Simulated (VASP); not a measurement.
Set up this calculation in VASP 6.6.1, as the native input.

* Task: single point
* Functional: PBE
* Potentials or basis: VASP PAW PBE potentials, release 64 (Cd, Ge_d)
* Cutoff: 520 eV
* k mesh: 7 × 5 × 4
* Occupations: fermi-dirac, width 0.05 eV
* Spin: no spin polarisation
* Further INCAR settings: ALGO = Normal; EDIFF = 1e-07; NBANDS = 60

The structure of Cd3Ge lies in POSCAR:

```
Cd3Ge
1.0
    0.0000000000      4.4206940000      0.0000000000
    2.2103470000      2.2103470000     -4.5858760000
   -6.6310410000      2.2103470000     -4.5858760000
Cd Ge
6 2
Direct
    0.7544621400      0.1084387200      0.3807394300
    0.7791313400      0.6406019400      0.8548812400
    0.2900451800      0.3522036800      0.1043234400
    0.2120728200      0.8454727300      0.6341049400
    0.5029977000      0.7467375800      0.2702129300
    0.4787012400      0.2859624500      0.7639563900
    0.9983190600      0.5209960300      0.4833164800
    0.9842705100      0.9995868700      0.0084651400
```

The cell comes from a database or a generator and needn't be the stable form of this composition.

The cell isn't the ideal one: all atoms moved at random, sigma 0.1 Å a component.

The input as run:

INCAR

```
PREC = Accurate
ENCUT = 520
EDIFF = 1E-7
ISMEAR = -1
SIGMA = 0.05
LREAL = F
LASPH = T
NELM = 100
ALGO = Normal
ISIF = 2
LWAVE = F
LCHARG = T
GGA = PE
LELF = T
LVHAR = T
NBANDS = 60
```

KPOINTS

```
regular mesh
0
Gamma
  7 5 4
```

Potentials or basis: VASP PAW PBE potentials, release 64 (Cd, Ge_d).

Run with:

```bash
$ cat potpaw_PBE.64/Cd/POTCAR potpaw_PBE.64/Ge_d/POTCAR > POTCAR
$ mpirun -np 1 vasp_std > vasp.out
```

Results of the run:

```
Pressure               : 1.5 GPa
Largest force          : 1.386 eV/Å
Band gap on the k mesh : none (metal or under the smearing width)
```

Caveat: forces of over 1 eV/Å show positions far from the minimum, so gaps and moduli don't describe the material at rest.

Wall time 18 min on 1 thread of AMD EPYC 7R43 64-Core Processor (Zen 3), with other jobs on the host, peak memory 0.64 GiB.
